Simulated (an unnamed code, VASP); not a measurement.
# CoCN: VASP beside the unnamed code

The input INCAR:

```
  PREC = Accurate
  ENCUT = 520
  EDIFF = 1E-6
  ISMEAR = 1
  SIGMA = 0.048
  LREAL = F
  LASPH = T
  NELM = 100
  ALGO = Normal
  ISIF = 2
  LWAVE = F
  LCHARG = F
  GGA = PE
  NBANDS = 16
```

File KPOINTS:

```
Automatic mesh
0
Gamma
  6 6 6
```

File POSCAR:

```
CoCN
1.0
    1.4019882300      0.8094382820      3.6070378002
   -1.4019882300      0.8094382820      3.6070378002
    0.0000000000     -1.6188765640      3.6070378002
Co C N
1 1 1
Direct
    0.9974950000      0.9974950000      0.9974950000
    0.5551223300      0.5551223300      0.5551223300
    0.4381660000      0.4381660000      0.4381660000
```

Input for the unnamed code:

```yaml
crystal:
  lattice:
    - [1.40198823, 0.809438282, 3.6070378002]
    - [-1.40198823, 0.809438282, 3.6070378002]
    - [0.0, -1.618876564, 3.6070378002]
  atoms:
    - { symbol: Co, position: [0.997495, 0.997495, 0.997495] }
    - { symbol: C, position: [0.55512233, 0.55512233, 0.55512233] }
    - { symbol: "N", position: [0.438166, 0.438166, 0.438166] }
basis:
  ecutwfc: 420
kpoints:
  mp_grid: { grid: [6, 6, 6] }
hamiltonian:
  xc: pbe
scf:
  occupations: { method: cold, width: 0.048 }
output:
  forces: true
  stress: true
  eigenvalues: true
```

Alike in both runs: task single point; functional PBE; k mesh 6 × 6 × 6; no spin polarisation.

```csv
,VASP,unnamed code
version,VASP 6.6.1,unnamed code
potentials or method,"VASP PAW PBE potentials, release 64 (Co, C, N)","scalar-relativistic, plane waves, PAW"
plane-wave cutoff (eV),520,420
occupations,"methfessel-paxton of order 1, width 0.048 eV","cold, width 0.048 eV"
valence electrons in the cell,18,26
```

The unnamed code gave:

```
gap on the k mesh at the Fermi level (eV)       : none
pressure (GPa)                                  : -0.8
largest component of the traceless stress (GPa) : 0.23
rms of the force components (eV/Å)              : 0.086
```

Problem. Estimate VASP's values.

Solution. gap on the k mesh at the Fermi level (eV): none; pressure (GPa): -0.5; largest component of the traceless stress (GPa): 0.25; rms of the force components (eV/Å): 0.073.

Atom by atom the forces differ by 0.015 eV/Å (rms over components). A gap of «none» marks a metal or a gap that the smearing closes. The two sets of potentials don't hold the same shells in valence.

Caveats: the k mesh is coarse (spacing up to 0.44 Å⁻¹), so the values aren't converged; the run has no spin polarisation. With open d or f shells a metallic result of PBE can be an artefact of self-interaction; +U or a hybrid may open a gap. Spin polarisation is off, so any magnetic state and its effect on volume and gap are missing.

Run times:

|  | VASP | unnamed code |
| --- | --- | --- |
| wall time | not given | 3.1 s |
| run on | 1 core | 1 thread |
| processor | Intel Xeon Platinum 8259CL (Skylake/Cascade Lake) | not recorded |
| launch command | `mpirun -np 1 vasp_std > vasp.out` | `dft run input.yaml --threads 1 --pin off --max-ram 1331MiB --backend cpu --events-out ev --progress --plain --runs-dir out` |

Each run was timed once on a shared host, so it is rough. A time includes anything else that the run computed. The unnamed code was a development build.
